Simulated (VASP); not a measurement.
# SrSbO3 (Pm-3m) in VASP: single point with PBEsol

Aim: the single point of SrSbO3 with PBEsol.

All numbers are computed with VASP 6.6.1; they aren't measurements. Logs are shortened: lines on timing, memory, paths and dates and some standing lists are left out, and cuts for length are marked.

**1. The cell of the first run**

The structure is cubic, space group Pm-3m (No. 221). The conventional cell has a = 4.180 Å, b = 4.180 Å, c = 4.180 Å, α = 90.00°, β = 90.00°, γ = 90.00°. Sr (site symmetry m-3m) has 12 O at 2.96 Å and 8 Sb at 3.62 Å within 3.9 Å. Within 2.8 Å of Sb (site symmetry m-3m) lie 6 O at 2.09 Å. O (site symmetry 4/mmm) has 2 Sb at 2.09 Å within 2.8 Å.

**2. Single point, PBEsol**

Input file INCAR:

```
  PREC = Accurate
  ENCUT = 600
  EDIFF = 1E-6
  ISMEAR = 1
  SIGMA = 0.15
  LREAL = False
  LASPH = True
  NELM = 120
  ALGO = Normal
  ISIF = 2
  LWAVE = False
  LCHARG = True
  GGA = PS
  LELF = True
  LVHAR = True
  NBANDS = 24
  GGA_COMPAT = False
```

Input file KPOINTS:

```
Automatic mesh
0
Gamma
  6 6 6
```

Input file POSCAR:

```
SrSbO3
1.0
    4.1804250281      0.0000000000      0.0000000000
    0.0000000000      4.1804250281      0.0000000000
    0.0000000000      0.0000000000      4.1804250281
Sr Sb O
1 1 3
Direct
    0.0000000000      0.0000000000      0.0000000000
    0.5000000000      0.5000000000      0.5000000000
    0.5000000000      0.5000000000      0.0000000000
    0.5000000000      0.0000000000      0.5000000000
    0.0000000000      0.5000000000      0.5000000000
```

Potentials or basis: VASP PAW PBE potentials, release 64 (Sr_sv, Sb, O).

Started as:

```
> cat potpaw_PBE.64/Sr_sv/POTCAR potpaw_PBE.64/Sb/POTCAR potpaw_PBE.64/O/POTCAR > POTCAR
> mpirun -np 1 vasp_std > vasp.out
```

OUTCAR:

```text
PREC = Accurate
   ENCUT = 600
   EDIFF = 1E-6
   ISMEAR = 1
   LREAL = False
   LASPH = True
   NELM = 120
   ISIF = 2
   GGA = PS

 ion  position               nearest neighbor table
   1  0.000  0.000  0.000-   3 2.96   4 2.96   5 2.96   4 2.96   5 2.96   3 2.96   5 2.96   5 2.96
                             3 2.96   4 2.96   4 2.96   3 2.96   2 3.62   2 3.62   2 3.62   2 3.62
   2  0.500  0.500  0.500-   3 2.09   4 2.09   5 2.09   3 2.09   4 2.09   5 2.09   1 3.62   1 3.62
                             1 3.62   1 3.62   1 3.62   1 3.62   1 3.62   1 3.62
   3  0.500  0.500  0.000-   2 2.09   2 2.09   1 2.96   1 2.96   1 2.96   1 2.96
   4  0.500  0.000  0.500-   2 2.09   2 2.09   1 2.96   1 2.96   1 2.96   1 2.96
   5  0.000  0.500  0.500-   2 2.09   2 2.09   1 2.96   1 2.96   1 2.96   1 2.96

  LATTYP: Found a simple cubic cell.
 ALAT       =     4.1804250281

  Lattice vectors:

 A1 = (   4.1804250281,   0.0000000000,   0.0000000000)
 A2 = (   0.0000000000,   4.1804250281,   0.0000000000)
 A3 = (   0.0000000000,   0.0000000000,   4.1804250281)

Analysis of symmetry for initial positions (statically):
=====================================================================
 Subroutine PRICEL returns:
 Original cell was already a primitive cell.

 Routine SETGRP: Setting up the symmetry group for a
 simple cubic supercell.

 Subroutine GETGRP returns: Found 48 space group operations
 (whereof 48 operations were pure point group operations)
 out of a pool of 48 trial point group operations.

The static configuration has the point symmetry O_h .

Analysis of symmetry for dynamics (positions and initial velocities):
=====================================================================
 Subroutine PRICEL returns:
 Original cell was already a primitive cell.

 Routine SETGRP: Setting up the symmetry group for a
 simple cubic supercell.

 Subroutine GETGRP returns: Found 48 space group operations
 (whereof 48 operations were pure point group operations)
 out of a pool of 48 trial point group operations.

The dynamic configuration has the point symmetry O_h .

 Subroutine INISYM returns: Found 48 space group operations
 (whereof 48 operations are pure point group operations),
 and found     1 'primitive' translations

----------------------------------------------------------------------------------------

                                     Primitive cell

  volume of cell :      73.0569

  direct lattice vectors                    reciprocal lattice vectors
     4.180425028  0.000000000  0.000000000     0.239210127  0.000000000  0.000000000
     0.000000000  4.180425028  0.000000000     0.000000000  0.239210127  0.000000000
     0.000000000  0.000000000  4.180425028     0.000000000  0.000000000  0.239210127

  length of vectors
     4.180425028  4.180425028  4.180425028     0.239210127  0.239210127  0.239210127

  position of ions in fractional coordinates (direct lattice)
     0.000000000  0.000000000  0.000000000
     0.500000000  0.500000000  0.500000000
     0.500000000  0.500000000  0.000000000
     0.500000000  0.000000000  0.500000000
     0.000000000  0.500000000  0.500000000

  ion indices of the primitive-cell ions
   primitive index   ion index
                 1           1
                 2           2
                 3           3
                 4           4
                 5           5

----------------------------------------------------------------------------------------

 KPOINTS: Automatic mesh

Automatic generation of k-mesh.
 Grid dimensions read from file:
 generate k-points for:    6    6    6

 Generating k-lattice:

  Cartesian coordinates                     Fractional coordinates (reciprocal lattice)
     0.039868354  0.000000000  0.000000000     0.166666667  0.000000000  0.000000000
     0.000000000  0.039868354  0.000000000     0.000000000  0.166666667  0.000000000
     0.000000000  0.000000000  0.039868354     0.000000000  0.000000000  0.166666667

  Length of vectors
     0.039868354  0.039868354  0.039868354

  Shift w.r.t. Gamma in fractional coordinates (k-lattice)
     0.000000000  0.000000000  0.000000000

 Subroutine IBZKPT returns following result:
 ===========================================

 Found     20 irreducible k-points:

 Following reciprocal coordinates:
            Coordinates               Weight
  0.000000  0.000000  0.000000      1.000000
  0.166667  0.000000  0.000000      6.000000
  0.333333  0.000000  0.000000      6.000000
  0.500000  0.000000  0.000000      3.000000
  0.166667  0.166667  0.000000     12.000000
  0.333333  0.166667  0.000000     24.000000
[... 12 lines left out ...]
  0.500000  0.500000  0.333333      6.000000
  0.500000  0.500000  0.500000      1.000000
   k-points           NKPTS =     20   k-points in BZ     NKDIM =     20   number of bands    NBANDS=     24
   number of dos      NEDOS =    301   number of ions     NIONS =      5
   total plane-waves  NPLWV =  46656
   dimension x,y,z NGX =    36 NGY =   36 NGZ =   36
   dimension x,y,z NGXF=    72 NGYF=   72 NGZF=   72
   ions per type =               1   1   3
   NGX,Y,Z   is equivalent  to a cutoff of  14.32, 14.32, 14.32 a.u.
   NGXF,Y,Z  is equivalent  to a cutoff of  28.63, 28.63, 28.63 a.u.
 SYSTEM =  unknown system
   PREC   = accura    normal or accurate (medium, high low for compatibility)
   ISTART =      0    job   : 0-new  1-cont  2-samecut
   ICHARG =      2    charge: 1-file 2-atom 10-const
   ISPIN  =      1    spin polarized calculation?
   LNONCOLLINEAR =      F non collinear calculations
   LSORBIT =      F    spin-orbit coupling
   LASPH  =      T    aspherical Exc in radial PAW
   ENCUT  =  600.0 eV  44.10 Ry    6.64 a.u.   8.35  8.35  8.35*2*pi/ulx,y,z
   NELM   =    120;   NELMIN=  2; NELMDL= -5     # of ELM steps
   EDIFF  = 0.1E-05   stopping-criterion for ELM
   LREAL  =      F    real-space projection
[... 7 lines left out ...]
   TEBEG  =    0.0;   TEEND  =   0.0 temperature during run
   PSTRESS=    0.0 pullay stress
   NELECT =      33.0000    total number of electrons
   NUPDOWN=      -1.0000    fix difference up-down
   EMIN   =  10.00;   EMAX   =-10.00  energy-range for DOS
   EFERMI =   0.00;   METHOD = LEGACY
   ISMEAR =     1;   SIGMA  =   0.15  broadening in eV -4-tet -1-fermi 0-gaus
   EFERMI_NEDOS =   21; number of points for ismear=-14 and -15
   IALGO  =     38    algorithm
   IMIX   =      4    mixing-type and parameters
     AMIX     =   0.40;   BMIX     =  1.00
     AMIX_MAG =   1.60;   BMIX_MAG =  1.00
  volume/ion in A,a.u.               =      14.61        98.60
  Fermi-wavevector in a.u.,A,eV,Ry     =   1.256104  2.373693 21.467245  1.577798
  Thomas-Fermi vector in A             =   2.389829
   LORBIT       =      0    0 simple, 1 ext, 2 COOP (PROOUT), +10 PAW based schemes
   GGA     = PS    functional components
   LHFCALC =     F    Hartree Fock is set to
   AEXX    =    0.0000 exact exchange contribution
   IVDW    =     0    specifies the selected vdW correction
   LEPSILON=     F    determine dielectric tensor
   LRPA    =     F    only Hartree local field effects (RPA)
 non-spin polarized calculation
 Methfessel and Paxton  Order N= 1 SIGMA  =   0.15
  energy-cutoff  :      600.00
  volume of cell :       73.06
 maximum number of plane-waves:      2469
 NGX is ok and might be reduce to    36
   NGX = 17   NGY = 17   NGZ = 17

 number of electron      33.0000003 magnetization

 Free energy of the ion-electron system (eV)
  ---------------------------------------------------
  ext. energy  EPLUGINS =         0.00000000
  ---------------------------------------------------
  free energy    TOTEN  =       -32.13441026 eV

  energy without entropy =      -32.12804239  energy(sigma->0) =      -32.13228763

 E-fermi :   6.7705     XC(G=0): -10.6607

 val. band max:        6.7022465613   @ k =   0.3333   0.3333   0.0000
 cond. band min:       6.7744930588   @ k =   0.3333   0.3333   0.1667
 fundamental gap:      0.0722464975
 Fermi energy:         6.7705239172

 k-point     1 :       0.0000    0.0000    0.0000
  band No.  band energies     occupation
      1     -29.4671      2.00000
      2     -14.1556      2.00000
      3     -11.8716      2.00000
      4     -11.8716      2.00000
      5     -11.4379      2.00000
      6     -11.4379      2.00000
[... 16 lines left out ...]
     23      10.5458      0.00000
     24      14.9644      0.00000

 k-point     2 :       0.1667    0.0000    0.0000
  band No.  band energies     occupation
      1     -29.4650      2.00000
      2     -14.0954      2.00000
      3     -12.1330      2.00000
      4     -11.8659      2.00000
      5     -11.4305      2.00000
      6     -11.4305      2.00000
[... 16 lines left out ...]
     23      10.8474      0.00000
     24      14.3556      0.00000

 k-point     3 :       0.3333    0.0000    0.0000
  band No.  band energies     occupation
      1     -29.4608      2.00000
      2     -13.9464      2.00000
      3     -12.5248      2.00000
      4     -11.8546      2.00000
      5     -11.4157      2.00000
      6     -11.4157      2.00000
[... 16 lines left out ...]
     23      11.4677      0.00000
     24      12.8912      0.00000
[... 406 lines left out ...]
 k-point    19 :       0.5000    0.5000    0.3333
  band No.  band energies     occupation
      1     -29.4458      2.00000
      2     -12.7620      2.00000
      3     -12.7620      2.00000
      4     -12.7314      2.00000
      5     -11.5114      2.00000
      6     -11.4565      2.00000
[... 16 lines left out ...]
     23      12.4477      0.00000
     24      12.4479      0.00000

 k-point    20 :       0.5000    0.5000    0.5000
  band No.  band energies     occupation
      1     -29.4441      2.00000
      2     -12.6823      2.00000
      3     -12.6823      2.00000
      4     -12.6823      2.00000
      5     -11.5519      2.00000
      6     -11.5519      2.00000
[... 16 lines left out ...]
     23      12.4039      0.00000
     24      12.4479      0.00000

------------------------ aborting loop because EDIFF is reached ----------------------------------------

  FORCE on cell =-STRESS in cart. coord.  units (eV):
  Direction    XX          YY          ZZ          XY          YZ          ZX
  --------------------------------------------------------------------------------------
  -------------------------------------------------------------------------------------
  Total       -0.5078765     -0.5078765     -0.5078765      0.0000000      0.0000000     -0.0000000
  in kB      -11.1380036    -11.1380036    -11.1380036      0.0000000      0.0000000     -0.0000000
  external PRESSURE =     -11.1380036 kB  Pullay stress =       0.0000000 kB

 VOLUME and BASIS-vectors are now :
 -----------------------------------------------------------------------------
  energy-cutoff  :      600.00
  volume of cell :       73.06
      direct lattice vectors                 reciprocal lattice vectors
     4.180425028  0.000000000  0.000000000     0.239210127  0.000000000  0.000000000
     0.000000000  4.180425028  0.000000000     0.000000000  0.239210127  0.000000000
     0.000000000  0.000000000  4.180425028     0.000000000  0.000000000  0.239210127

 POSITION                                       TOTAL-FORCE (eV/Angst)
 -----------------------------------------------------------------------------------
      0.00000      0.00000      0.00000         0.000000      0.000000      0.000000
      2.09021      2.09021      2.09021         0.000000      0.000000      0.000000
      2.09021      2.09021      0.00000         0.000000      0.000000      0.000000
      2.09021      0.00000      2.09021         0.000000      0.000000      0.000000
      0.00000      2.09021      2.09021         0.000000      0.000000      0.000000
 -----------------------------------------------------------------------------------
    total drift:                                0.000000      0.000000      0.000000

  FREE ENERGIE OF THE ION-ELECTRON SYSTEM (eV)
  ---------------------------------------------------
  free  energy   TOTEN  =       -32.1344102556 eV

  energy  without entropy=      -32.1280423853  energy(sigma->0) =      -32.13228763
```

Wall time 46 s (1 thread of AMD EPYC (Zen 3), shared host); peak memory 0.2 GiB.

What came out:

```
Free energy            : -32.1344 eV
Pressure               : -1.1 GPa
Band gap on the k mesh : zero (an odd number of electrons rules out a gap without spin polarisation)
```

Caveat: the PAW data sets were made with another functional, which shifts forces and pressure a little; spin-orbit coupling is left out, which moves the levels of the heavy elements; an odd number of electrons without spin polarisation forces a metal; a magnetic or distorted state may lie lower.

The gap in the log of VASP goes by the Fermi energy; the results here count the filled bands.